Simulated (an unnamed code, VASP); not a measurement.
# Cross-check of NiO between VASP and the unnamed code

Aim: how closely do two programs agree when they are given the same cell, functional and k mesh? The cell comes out of the VASP series on this material, whose earlier steps may have relaxed, scaled or displaced it; both programs get it as it stands.

Main program and level: unnamed code; plane waves, with VASP 6.6.1 beside it; relaxation of cell and atoms at PBE with D3(BJ), DFT+U.

## Step 1: The starting structure

The structure is cubic, space group Fm-3m (No. 225). The conventional cell has a = 4.172 Å, b = 4.172 Å, c = 4.172 Å, α = 90.00°, β = 90.00°, γ = 90.00°. Ni has 6 O at 2.09 Å nearest. Nearest to O lie 6 Ni at 2.09 Å. Farther neighbours and most contacts between anions are not listed.

## Step 2: unnamed code: relaxation of cell and atoms, PBE with D3(BJ), DFT+U

The unnamed code runs on its default PAW (the set named soft_2) files.

The relaxed volume is the usual yardstick between codes: its relative difference is about their pressure difference at one cell divided by the bulk modulus.

input.yaml reads:

```yaml
crystal:
  lattice:
    - [0.0, 2.0859016414, 2.0859016414]
    - [2.0859016414, 0.0, 2.0859016414]
    - [4.1718032828, 4.1718032828, 0.0]
  atoms:
    - { symbol: Ni, position: [0.0, 0.0, 0.0], spin: 1.69 }
    - { symbol: Ni, position: [0.0, 0.0, 0.5], spin: -1.69 }
    - { symbol: O, position: [0.5, 0.5, 0.25] }
    - { symbol: O, position: [0.5, 0.5, 0.75] }
hamiltonian:
  xc: pbe
  pseudopotentials: { kind: paw }
  dispersion: d3bj
  hubbard: { sites: [{ species: Ni, l: d, u_eff: 5.0 }] }
magnetization:
  spin_polarized: true
kpoints:
  mp_grid: { grid: [9, 9, 9] }
scf:
  occupations: { method: gaussian, width: 0.05 }
relax:
  f_tol: 0.01
  max_steps: 60
  cell: { stress_tol: 0.05 }
output:
  forces: true
  stress: true
```

On the command line:

```sh
> dft run input.yaml --threads 4 --pin off --max-ram 9216MiB --backend cpu --events-out ev --progress --plain --runs-dir out
```

Numbers of over 12 decimals in the logs are rounded to 6 here.

Output:

```text
Ni: projections on atomic orbitals take those of the free atom [Ne] 3s2 3p6 3d8 4s2, of charge +0.00 (hamiltonian.pseudopotentials.projection_atoms); the dataset's partial waves leave at most 1.6e-6 of an orbital's norm unspanned inside its sphere
O: projections on atomic orbitals take those of the free atom [He] 2s2 2p4, of charge +0.00 (hamiltonian.pseudopotentials.projection_atoms); the dataset's partial waves leave at most 1.9e-8 of an orbital's norm unspanned inside its sphere
Engine: dft, aarch64-unknown-linux-gnu
Pseudopotentials: kind: paw
Pseudopotential: Ni, paw, valence charge 18, recommended cutoff 420 eV (normal), Ni.paw
Pseudopotential: O, paw, valence charge 6, recommended cutoff 420 eV (normal), O.paw
Functional definition: PBE
  parameter kappa = 0.804
  parameter beta = 0.066725
  exchange = pbe_x(kappa = kappa, mu = beta*pi^2/3)
  correlation = pbe_c(beta = beta)
Crystal: 4 atoms, lattice volume = 36.303 Å³
Basis set: ecut = 420 eV, 683 PW (Γ), exchange–correlation on 40×40×80 points (8 copies of the dense FFT grid, shifted against one another)
Bands: 31, of which v1, the nominal top of the filled ones, is band 24 counted from 1 (23 counted from 0)
Symmetry: 12 space group operations
Space group: R-3m (ITA 166), of the structure as read, at distance tolerance 3.3e-5 Å
Magnetic group: BNS 166.102 (UNI 1332), of the structure as read, at distance tolerance 3.3e-5 Å
k-points: 85 of 729
Non-local potential: Ni, projectors of the file, l = 0: 3, l = 1: 2, l = 2: 3, l = 3: 1
Non-local potential: O, projectors of the file, l = 0: 2, l = 1: 2, l = 2: 1
PAW form: soft (Blöchl's): semilocal exchange-correlation on the pseudo side does not see the compensation charge
PAW one-centre angular grid: Ni, 590 points (default); XC on 64 Gauss nodes
PAW one-centre angular grid: O, 110 points (default); XC on 64 Gauss nodes
Initial density: superposition of atomic densities (chi_scale 0.1, normalization cell, long waves kept (reshape's long-wave potential 0.00 eV rms))
Starting moments: Σ|m| = 3.38 μB on 2 of 4 sites
Starting magnetic order: antiferromagnet; a translation exchanges its spin sublattices: spin-degenerate at every k-point
Initial wavefunctions: pseudopotential atomic-orbital guess
Functional: x = pbe(κ = 0.804, μ = 0.219515), c = pbe(β = 0.066725)
SCF iter   1: F=—  HF=-12814.512234 eV  |F-HF|=—  |Δ(HF+E_count)|=         —  Δρ=2.73e-1 (↑2.73e-1 ↓2.73e-1)  dr2=6.22e1  dr2_m=6.31e0  M=0.000 μB ∫|m|=0.904 μB  β_m=0.30  ethr=3.10e-3  ⟨swp⟩=5.4  Hψ=9350  notcnv=0  defer=27
preconditioner: auto → Kerker (q_TF=auto, 2.858 Å⁻¹)  [metal: Δε(μ)=0.013 eV  Ē_g=13.895 eV  σ=0.050 eV  W_gap=0.14  n_scr=16 (ndim 8)  ℏωp=34.9 eV  f_vac=0.000  D(μ)=3.54/eV (n_scr^D=36)]
spin=Collinear: Kerker preconditioning applied to the charge; magnetization (m = ρ↑ − ρ↓) channel mixes plain (no charge-response kernel on spin).
SCF iter   2: F=—  HF=-12807.864945 eV  |F-HF|=—  |Δ(HF+E_count)|=    6.65e0  Δρ=6.38e-2 (↑6.38e-2 ↓6.38e-2)  dr2=9.34e-1  dr2_m=4.90e-1  M=0.000 μB ∫|m|=2.755 μB  β_m=1.00  ethr=3.10e-3  ⟨swp⟩=4.0  Hψ=6790  notcnv=0  defer=185
preconditioner: auto → none  [insulator: Δε(μ)=0.609 eV  Ē_g=12.870 eV  σ=0.050 eV  W_gap=1.00  n_scr=16 (ndim 8)  ℏωp=34.9 eV  f_vac=0.000  D(μ)=0.00/eV (n_scr^D=0)  ε∞_Penn≈8.3]
SCF iter   3: F=—  HF=-12808.570301 eV  |F-HF|=—  |Δ(HF+E_count)|=   7.05e-1  Δρ=3.78e-2 (↑3.78e-2 ↓3.78e-2)  dr2=3.71e-1  dr2_m=9.29e-2  M=0.000 μB ∫|m|=3.030 μB  β_m=1.00  ethr=1.94e-3  ⟨swp⟩=4.0  Hψ=5883  notcnv=0  defer=231
SCF iter   4: F=—  HF=-12809.459059 eV  |F-HF|=—  |Δ(HF+E_count)|=   8.89e-1  Δρ=1.53e-2 (↑1.53e-2 ↓1.53e-2)  dr2=1.53e-1  dr2_m=1.02e-2  M=0.000 μB ∫|m|=3.105 μB  β_m=1.00  ethr=7.73e-4  ⟨swp⟩=3.0  Hψ=5239  notcnv=0  defer=231
SCF iter   5: F=—  HF=-12810.008636 eV  |F-HF|=—  |Δ(HF+E_count)|=   5.50e-1  Δρ=1.94e-2 (↑1.94e-2 ↓1.94e-2)  dr2=1.43e-1  dr2_m=6.89e-2  M=0.000 μB ∫|m|=3.318 μB  β_m=1.00  ethr=3.19e-4  ⟨swp⟩=3.3  Hψ=4897  notcnv=0  defer=234
SCF iter   6: F=—  HF=-12810.397922 eV  |F-HF|=—  |Δ(HF+E_count)|=   3.89e-1  Δρ=1.39e-2 (↑1.39e-2 ↓1.39e-2)  dr2=1.77e-1  dr2_m=1.27e-2  M=0.000 μB ∫|m|=3.406 μB  β_m=1.00  ethr=2.99e-4  ⟨swp⟩=2.0  Hψ=2859  notcnv=0  defer=234
SCF iter   7: F=—  HF=-12810.618194 eV  |F-HF|=—  |Δ(HF+E_count)|=   2.20e-1  Δρ=5.00e-3 (↑5.00e-3 ↓5.00e-3)  dr2=2.76e-2  dr2_m=1.03e-3  M=0.000 μB ∫|m|=3.425 μB  β_m=0.30  ethr=2.99e-4  ⟨swp⟩=2.0  Hψ=3593  notcnv=0  defer=234
Mixer restart at iter 7: flushing history
spin-set hold released at iteration 7 (site moments contracting): the magnetisation degrees of freedom join the quasi-Newton model from the next iteration; the mixer history was flushed
SCF iter   8: F=—  HF=-12810.772638 eV  |F-HF|=—  |Δ(HF+E_count)|=   1.54e-1  Δρ=2.89e-3 (↑2.89e-3 ↓2.89e-3)  dr2=1.26e-3  dr2_m=1.99e-3  M=0.000 μB ∫|m|=3.438 μB  β_m=0.61  ethr=5.75e-5  ⟨swp⟩=2.1  Hψ=5186  notcnv=0  defer=233
SCF iter   9: F=—  HF=-12811.011612 eV  |F-HF|=—  |Δ(HF+E_count)|=   2.39e-1  Δρ=1.68e-2 (↑1.68e-2 ↓1.68e-2)  dr2=2.44e-1  dr2_m=2.03e-2  M=0.000 μB ∫|m|=3.565 μB  β_m=0.61  ethr=2.62e-6  ⟨swp⟩=3.0  Hψ=5808  notcnv=0  defer=233
Mixer restart at iter 9: flushing history
[...]
Mixer restart at iter 7: flushing history
spin-set hold released at iteration 7 (site moments contracting): the magnetisation degrees of freedom join the quasi-Newton model from the next iteration; the mixer history was flushed
SCF iter   8: F=—  HF=-12810.781343 eV  |F-HF|=—  |Δ(HF+E_count)|=   1.67e-1  Δρ=2.73e-3 (↑2.73e-3 ↓2.73e-3)  dr2=1.22e-3  dr2_m=1.70e-3  M=0.000 μB ∫|m|=3.452 μB  β_m=0.60  ethr=6.66e-5  ⟨swp⟩=2.0  Hψ=5581  notcnv=0  defer=232
SCF iter   9: F=—  HF=-12811.032281 eV  |F-HF|=—  |Δ(HF+E_count)|=   2.51e-1  Δρ=1.69e-2 (↑1.69e-2 ↓1.69e-2)  dr2=2.57e-1  dr2_m=2.12e-2  M=0.000 μB ∫|m|=3.578 μB  β_m=0.60  ethr=2.54e-6  ⟨swp⟩=3.0  Hψ=5882  notcnv=0  defer=232
SCF iter  10: F=—  HF=-12810.990721 eV  |F-HF|=—  |Δ(HF+E_count)|=   4.16e-2  Δρ=3.12e-3 (↑3.12e-3 ↓3.12e-3)  dr2=1.15e-3  dr2_m=2.91e-3  M=0.000 μB ∫|m|=3.551 μB  β_m=0.80  ethr=2.54e-6  ⟨swp⟩=3.0  Hψ=6167  notcnv=0  defer=232
SCF iter  11: F=—  HF=-12810.992251 eV  |F-HF|=—  |Δ(HF+E_count)|=   1.53e-3  Δρ=1.37e-3 (↑1.37e-3 ↓1.37e-3)  dr2=1.51e-3  dr2_m=4.60e-5  M=0.000 μB ∫|m|=3.549 μB  β_m=0.60  ethr=2.39e-6  ⟨swp⟩=2.0  Hψ=5509  notcnv=0  defer=232
SCF iter  12: F=—  HF=-12810.991692 eV  |F-HF|=—  |Δ(HF+E_count)|=   5.59e-4  Δρ=1.22e-4 (↑1.22e-4 ↓1.22e-4)  dr2=1.24e-5  dr2_m=1.61e-6  M=0.000 μB ∫|m|=3.548 μB  β_m=0.80  ethr=2.39e-6  ⟨swp⟩=2.0  Hψ=3922  notcnv=0  defer=232
SCF iter  13: F=—  HF=-12810.991693 eV  |F-HF|=—  |Δ(HF+E_count)|=   3.68e-7  Δρ=5.59e-5 (↑5.59e-5 ↓5.59e-5)  dr2=4.91e-7  dr2_m=5.95e-7  M=0.000 μB ∫|m|=3.549 μB  β_m=0.90  ethr=2.59e-8  ⟨swp⟩=2.6  Hψ=4131  notcnv=0  defer=232
SCF iter  14: F=—  HF=-12810.991695 eV  |F-HF|=—  |Δ(HF+E_count)|=   2.25e-6  Δρ=2.50e-5 (↑2.50e-5 ↓2.50e-5)  dr2=7.55e-8  dr2_m=1.24e-7  M=0.000 μB ∫|m|=3.549 μB  β_m=0.95  ethr=2.08e-10  ⟨swp⟩=2.0  Hψ=7654  notcnv=0
SCF iter  15: F=-12810.991695 eV  HF=-12810.991695 eV  |F-HF|=2.11e-9  |Δ(HF+E_count)|=   5.50e-7  Δρ=3.32e-6 (↑3.32e-6 ↓3.32e-6)  dr2=2.34e-9  dr2_m=2.82e-9  M=0.000 μB ∫|m|=3.549 μB  ethr=1.57e-10  ⟨swp⟩=3.1  Hψ=7015  notcnv=0
SCF 1 converged in 15 iterations: F = -12810.991695 eV  dr2 = 2.34e-9
Symmetry: 4 space group operations
k-points: 205 of 729
Initial density: read from a saved state, or passed on in memory by an earlier SCF of this step, an earlier step, the calling program or the single point that the run made first
Initial wavefunctions: those read from a saved state, or passed on in memory by an earlier step or the calling program
the translation (0, 0, 0.5) carries every atom to within crystal.symmetry.tolerance of an atom of its element with the starting moment reversed, but both spin channels are solved: the run starts from a saved state that isn't shown to keep it, or this solve from the single point that its walk made first
iter 1 solved again at ethr=4.89e-12 eV; its pass at ethr=2.08e-6 eV (dr2=2.35e-9 eV) is discarded
SCF iter   1: F=—  HF=-12810.991695 eV  |F-HF|=—  |Δ(HF+E_count)|=         —  Δρ=3.32e-6 (↑3.32e-6 ↓3.32e-6)  dr2=2.35e-9  dr2_m=2.81e-9  M=0.000 μB ∫|m|=3.549 μB  ethr=4.89e-12  ⟨swp⟩=1.0  Hψ=61234  notcnv=0
a single-point calculation of the run's input, under the relaxation's own `scf.mixing.negative_modes` where the relaxation goes by `scf.lower_state_search: light` itself or types `scf.max_iter`, was made at the relaxed geometry, from the atoms, in 16 SCF iterations in all. It converged +0.0 meV from the relaxation's final energy, with moments (1.64, -1.64, 0.00, 0.00 Bohr magnetons, atom by atom), which does not count as lower, and the relaxation's result stands. No further magnetic order was relaxed to its end, and one can end lower (see `relax.adjacent_minimum`).
SCF converged after 6 iterations
Magnetization: 0.0000 μB (24.0000 up, 24.0000 down)
Absolute magnetization: 3.5465 μB (∫|ρ↑−ρ↓|, with the PAW one-centre terms)
Spin contamination: 1.8994 ħ² per cell (⟨S²⟩ above its minimum at these occupations)
Per-site moments (μB) at R_I (Å): [(1.640420, 0.868782), (-1.640420, 0.868782), (-7.097812542910596e-18, 0.868782), (2.4735971733146207e-17, 0.868782)]
Free energy (F): -12810.991695 eV
Harris-Foulkes:  -12810.991695 eV  (|F-HF|=3.64e-12)
Internal energy: -12810.991695 eV  (E = F + TS)
E sigma→0 (E₀):  -12810.991695 eV
Fermi energy:    14.033906 eV
--- Per-component energies (eV) ---
  E_band       = -723.482299
  E_kinetic    = 899.759632
  E_local      = -8067.891653  (includes V_loc(G=0)·N_el)
  E_nonlocal   = 1381.533114
  E_hartree    = 3314.210120
  E_xc         = -311.791114
  E_vxc        = -399.886179  (∫ρ·V_xc dr)
  E_hubbard    = 1.511081  (on-site DFT+U / exact-exchange correction)
  E_vhub       = -38.499255  (the Hubbard potential's part of the band-sum identity)
  E_paw        = -3580.233412  (= ΣΔE_a)
  E_vpaw       = -1126.924301  (= ΣTr[D̂ρ^β])
  E_aug_tail   = 0.005964  (compensation charges beyond the density's cutoff)
  E_ewald      = -6447.053698
  E_disp       = -1.041730  (pairwise vdW)
  E_smearing   = -0.000000  (= −TS)
  E_closure    = 0.000000  (closes the sum)
  Σ components = -12810.991695   (vs F -12810.991695, Δ=0.00e0)
--- Forces (eV/Å), atoms counted from 1 ---
  atom   1  Ni     0.00000000    -0.00000000     0.00000000
  atom   2  Ni     0.00000000    -0.00000000    -0.00000000
  atom   3  O      0.00000000     0.00000000    -0.00000000
  atom   4  O     -0.00000000    -0.00000000     0.00000000
  max |Σ_I F_I| component: 5.05e-29 eV/Å
--- Stress (GPa, compression-positive) ---
        0.007731      -0.001835       0.001835
       -0.001835       0.007731       0.001835
        0.001835       0.001835       0.007731
  P = ⅓ Tr σ = 0.0077 GPa (0.077 kbar)
--- Relaxed structure (5 steps of the walk, 5 accepted, 2 SCFs on fresh bases) ---
  F+E_penalty+E_count = -12810.99169535 eV   max|allowed force component| = 1.250e-29 eV/Å   (the final SCF, on the basis selected at the relaxed cell)
  cell:  # Å, volume = 37.3697 Å³
    - [-1.734723475976807e-18, 2.107332, 2.107332]
    - [2.107332, -4.7704895589362195e-18, 2.107332]
    - [4.209889, 4.209889, 0.00477493]
  atoms:
    - { symbol: Ni, position: [0, 0, 0] }
    - { symbol: Ni, position: [0, 0, 0.5] }
    - { symbol: O, position: [0.500000, 0.500000, 0.250000] }
    - { symbol: O, position: [0.500000, 0.500000, 0.75] }
```

The job ended after 30 s (4 threads of Arm Neoverse V1, shared host; peak memory 1.1 GiB; 1.8 min of CPU time).

(Continued in part 2 of 2.)

[Lines on the potential files, build, host, timing and source positions are cut from VASP's logs without a mark.]

[Logs are printed without paths, hosts, clocks, repeated set-up lines and the standing remarks that a program may print on its own settings, such as how far it seeks lower states.]

[Hosts, paths, dates, database ids (printed as entryN), source tags and the programs' standing remarks are cut or masked in the printed files.]
